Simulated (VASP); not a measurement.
# ScF3 (Pm-3m) in VASP: settings compared, part 3 of 5

VASP 6.6.1.

### 4 Phonons, LDA

The input, POSCAR:

```
ScF3
1.0
    4.0124500000      0.0000000000      0.0000000000
    0.0000000000      4.0124500000      0.0000000000
    0.0000000000      0.0000000000      4.0124500000
Sc F
1 3
Direct
    0.0000000000      0.0000000000      0.0000000000
    0.0000000000      0.0000000000      0.5000000000
    0.0000000000      0.5000000000      0.0000000000
    0.5000000000      0.0000000000      0.0000000000
```

The input, INCAR.step1:

```
PREC = Accurate ; ENCUT = 600
EDIFF = 1E-8 ; ISMEAR = -1
SIGMA = 0.05 ; LREAL = F
LASPH = T ; NELM = 100
ALGO = Fast ; ISIF = 3
LWAVE = F ; LCHARG = F
GGA = CA ; IBRION = 2
NSW = 40 ; EDIFFG = -0.002
```

The input, INCAR.step2:

```
PREC = Accurate ; ENCUT = 600
EDIFF = 1E-8 ; ISMEAR = -1
SIGMA = 0.05 ; LREAL = F
LASPH = T ; NELM = 100
ALGO = Fast ; ISIF = 2
LWAVE = F ; LCHARG = F
GGA = CA ; IBRION = 8
NSW = 1
```

The input, KPOINTS:

```
regular mesh
0
Gamma
  5 5 5
```

Potentials or basis: VASP PAW LDA potentials, release 64 (Sc_sv, F).

Started as:

```console
> cat potpaw_LDA.64/Sc_sv/POTCAR potpaw_LDA.64/F/POTCAR > POTCAR
> cp INCAR.step1 INCAR
> mpirun -np 1 vasp_std > vasp.out
> cp CONTCAR POSCAR
> cp INCAR.step2 INCAR
> mpirun -np 1 vasp_std > vasp.out
```

OUTCAR:

```text
PREC = Accurate
   ENCUT = 600
   EDIFF = 1E-8
   ISMEAR = -1
   LREAL = F
   LASPH = T
   NELM = 100
   ISIF = 2
   GGA = CA
   IBRION = 8
   NSW = 1

 ion  position               nearest neighbor table
   1  0.000  0.000  0.000-   2 1.99   3 1.99   4 1.99   2 1.99   3 1.99   4 1.99
   2  0.000  0.000  0.500-   1 1.99   1 1.99
   3  0.000  0.500  0.000-   1 1.99   1 1.99
   4  0.500  0.000  0.000-   1 1.99   1 1.99

  LATTYP: Found a simple cubic cell.
 ALAT       =     3.9803879151

  Lattice vectors:

 A1 = (   3.9803879151,   0.0000000000,   0.0000000000)
 A2 = (   0.0000000000,   3.9803879151,   0.0000000000)
 A3 = (   0.0000000000,   0.0000000000,   3.9803879151)

Analysis of symmetry for initial positions (statically):
=====================================================================
 Subroutine PRICEL returns:
 Original cell was already a primitive cell.

 Routine SETGRP: Setting up the symmetry group for a
 simple cubic supercell.

 Subroutine GETGRP returns: Found 48 space group operations
 (whereof 48 operations were pure point group operations)
 out of a pool of 48 trial point group operations.

The static configuration has the point symmetry O_h .

Analysis of symmetry for dynamics (positions and initial velocities):
=====================================================================
 Subroutine PRICEL returns:
 Original cell was already a primitive cell.

 Routine SETGRP: Setting up the symmetry group for a
 simple cubic supercell.

 Subroutine GETGRP returns: Found 48 space group operations
 (whereof 48 operations were pure point group operations)
 out of a pool of 48 trial point group operations.

The dynamic configuration has the point symmetry O_h .

 Subroutine INISYM returns: Found 48 space group operations
 (whereof 48 operations are pure point group operations),
 and found     1 'primitive' translations

----------------------------------------------------------------------------------------

                                     Primitive cell

  volume of cell :      63.0632

  direct lattice vectors                    reciprocal lattice vectors
     3.980387915  0.000000000  0.000000000     0.251231795  0.000000000  0.000000000
     0.000000000  3.980387915  0.000000000     0.000000000  0.251231795  0.000000000
     0.000000000  0.000000000  3.980387915     0.000000000  0.000000000  0.251231795

  length of vectors
[... 369 lines left out ...]

 VOLUME and BASIS-vectors are now :
 -----------------------------------------------------------------------------
  energy-cutoff  :      600.00
  volume of cell :       63.06
      direct lattice vectors                 reciprocal lattice vectors
     3.980387915  0.000000000  0.000000000     0.251231795  0.000000000  0.000000000
     0.000000000  3.980387915  0.000000000     0.000000000  0.251231795  0.000000000
     0.000000000  0.000000000  3.980387915     0.000000000  0.000000000  0.251231795

 POSITION                                       TOTAL-FORCE (eV/Angst)
 -----------------------------------------------------------------------------------
      0.00000      0.00000      0.00000         0.000000      0.000000      0.000000
      0.00000      0.00000      1.99019         0.000000      0.000000      0.000000
      0.00000      1.99019      0.00000         0.000000      0.000000      0.000000
      1.99019      0.00000      0.00000         0.000000      0.000000      0.000000
 -----------------------------------------------------------------------------------
    total drift:                                0.000000      0.000000     -0.000000

  FREE ENERGIE OF THE ION-ELECTRON SYSTEM (eV)
  ---------------------------------------------------
  free  energy   TOTEN  =       -29.5931798084 eV

  energy  without entropy=      -29.5931798084  energy(sigma->0) =      -29.59317981

[... ionic steps 2 to 3 ...]

--------------------------------------- Ionic step        4  -------------------------------------------

------------------------ aborting loop because EDIFF is reached ----------------------------------------
[... 7 lines left out ...]
[... ionic steps 8 to 8 ...]

--------------------------------------- Ionic step        9  -------------------------------------------

 Free energy of the ion-electron system (eV)
  ---------------------------------------------------
  ---------------------------------------------------
  free energy    TOTEN  =        -0.53381439 eV

  energy without entropy =       -0.53381439

------------------------ aborting loop because EDIFF is reached ----------------------------------------

 INTERNAL STRAIN TENSOR  FOR ION    2  DIRECTION 3   (eV/Angst):
 -----------------------------------------------------------------------------
     0.02060  0.00000  0.00000
     0.00000  0.02060  0.00000
     0.00000  0.00000 -0.04824

 INTERNAL STRAIN TENSOR FOR ION    4 for displacements in x,y,z  (eV/Angst):
          X           Y           Z          XY          YZ          ZX
  --------------------------------------------------------------------------------
  x     0.00000     0.00000     0.00000     0.00000     0.00000     0.00000
  y     0.00000     0.00000     0.00000     0.00000     0.00000     0.00000
  z     0.00000     0.00000     0.00000     0.00000     0.00000     0.00000

 SECOND DERIVATIVES (NOT SYMMETRIZED)
 ------------------------------------
               1X          1Y          1Z          2X          2Y          2Z          3X          3Y          3Z          4X          4Y          4Z
  1X   -10.584315   -0.000000    0.000000    0.110995    0.000000   -0.000000    0.110995   -0.000000   -0.000000   10.362324   -0.000000    0.000000
  1Y    -0.000000  -10.584315   -0.000000   -0.000000    0.110995   -0.000000   -0.000000   10.362324    0.000000   -0.000000    0.110995    0.000000
  1Z    -0.000000   -0.000000  -10.584315    0.000000    0.000000   10.362324   -0.000000   -0.000000    0.110995   -0.000000   -0.000000    0.110995
  2X     0.113201    0.000000    0.000000   -1.417168    0.000000    0.000000   -0.355447    0.000000    0.000000    1.659415    0.000000    0.000000
  2Y     0.000000    0.113201    0.000000    0.000000   -1.417168    0.000000    0.000000    1.659415    0.000000    0.000000   -0.355447    0.000000
  2Z     0.000000   -0.000000   10.371706   -0.000000   -0.000000  -13.678647    0.000000    0.000000    1.653471    0.000000    0.000000    1.653471
  3X     0.113201    0.000000    0.000000   -0.355447    0.000000    0.000000   -1.417168    0.000000    0.000000    1.659415    0.000000    0.000000
  3Y    -0.000000   10.371706    0.000000    0.000000    1.653471   -0.000000    0.000000  -13.678647   -0.000000    0.000000    1.653471    0.000000
  3Z     0.000000    0.000000    0.113201    0.000000    0.000000    1.659415    0.000000    0.000000   -1.417168    0.000000    0.000000   -0.355447
  4X    10.371706    0.000000    0.000000    1.653471    0.000000    0.000000    1.653471   -0.000000    0.000000  -13.678647    0.000000   -0.000000
  4Y     0.000000    0.113201    0.000000    0.000000   -0.355447    0.000000    0.000000    1.659415    0.000000    0.000000   -1.417168    0.000000
  4Z     0.000000    0.000000    0.113201    0.000000    0.000000    1.659415    0.000000    0.000000   -0.355447    0.000000    0.000000   -1.417168

 Eigenvectors and eigenvalues of the dynamical matrix
 ----------------------------------------------------

   1 f  =   15.003733 THz    94.271232 2PiTHz  500.470647 cm-1    62.050424 meV
             X         Y         Z           dx          dy          dz
      0.000000  0.000000  0.000000    -0.411784    0.193357   -0.000000
      0.000000  0.000000  1.990194    -0.082112    0.038557    0.000000
      0.000000  1.990194  0.000000    -0.082112   -0.374559   -0.000000
      1.990194  0.000000  0.000000     0.797681    0.038557   -0.000000
[... 71 lines left out ...]
  12 f/i=    0.007362 THz     0.046258 2PiTHz    0.245579 cm-1     0.030448 meV
             X         Y         Z           dx          dy          dz
      0.000000  0.000000  0.000000     0.534825    0.377751   -0.115190
      0.000000  0.000000  1.990194     0.346678    0.244861   -0.074837
      0.000000  1.990194  0.000000     0.346678    0.245417   -0.074667
      1.990194  0.000000  0.000000     0.347464    0.244861   -0.074667

--------------------------------------------------------------------------------------------------------

 ELASTIC MODULI CONTR FROM IONIC RELAXATION (kBar)
 Direction    XX          YY          ZZ          XY          YZ          ZX
 --------------------------------------------------------------------------------
 XX           0.0000      0.0000      0.0000      0.0000      0.0000      0.0000
 YY           0.0000      0.0000      0.0000      0.0000      0.0000      0.0000
 ZZ           0.0000      0.0000      0.0000      0.0000      0.0000      0.0000
 XY           0.0000      0.0000      0.0000      0.0000      0.0000      0.0000
 YZ           0.0000      0.0000      0.0000      0.0000      0.0000      0.0000
 ZX           0.0000      0.0000      0.0000      0.0000      0.0000      0.0000
 --------------------------------------------------------------------------------
```

Wall time 6.1 min (1 thread of AMD EPYC 7R43 (Zen 3), shared host); peak memory 0.2 GiB.

What came out:

```yaml
Relaxed_volume: 15.77 Å³/atom
Relaxed_cell: a = 3.980 Å, b = 3.980 Å, c = 3.980 Å, α = 90.00°, β = 90.00°, γ = 90.00°
Space_group_after_relaxing_to_0.05_Å: Pm-3m (No. 221)
Highest_phonon_frequency_at_Γ_LO-TO_splitting_left_out: 500 cm⁻¹
```

Step by step:
```tsv
step	energy change (eV)	largest force (eV/Å)	pressure (GPa)	volume (Å³)
1	0.0000	0.0000	-2.43	64.60
2	-0.0091	0.0000	1.25	62.34
3	-0.0119	0.0000	0.00	63.06
```

Final structure:
```cif
data_structure
_symmetry_space_group_name_H-M 'P 1'
_symmetry_Int_Tables_number 1
_cell_length_a 3.9804
_cell_length_b 3.9804
_cell_length_c 3.9804
_cell_angle_alpha 90.000
_cell_angle_beta 90.000
_cell_angle_gamma 90.000
_cell_volume 63.06
loop_
_atom_site_label
_atom_site_type_symbol
_atom_site_fract_x
_atom_site_fract_y
_atom_site_fract_z
_atom_site_occupancy
Sc1 Sc 0.00000 0.00000 0.00000 1
F1 F 0.00000 0.00000 0.50000 1
F2 F 0.00000 0.50000 0.00000 1
F3 F 0.50000 0.00000 0.00000 1
```

Phonon frequencies in cm⁻¹ (negative: imaginary):
```tsv
q point	frequencies
(0.000, 0.000, 0.000)	0 0 0 123 123 123 186 186 186 500 500 500
```

[end of part 3 of 5]
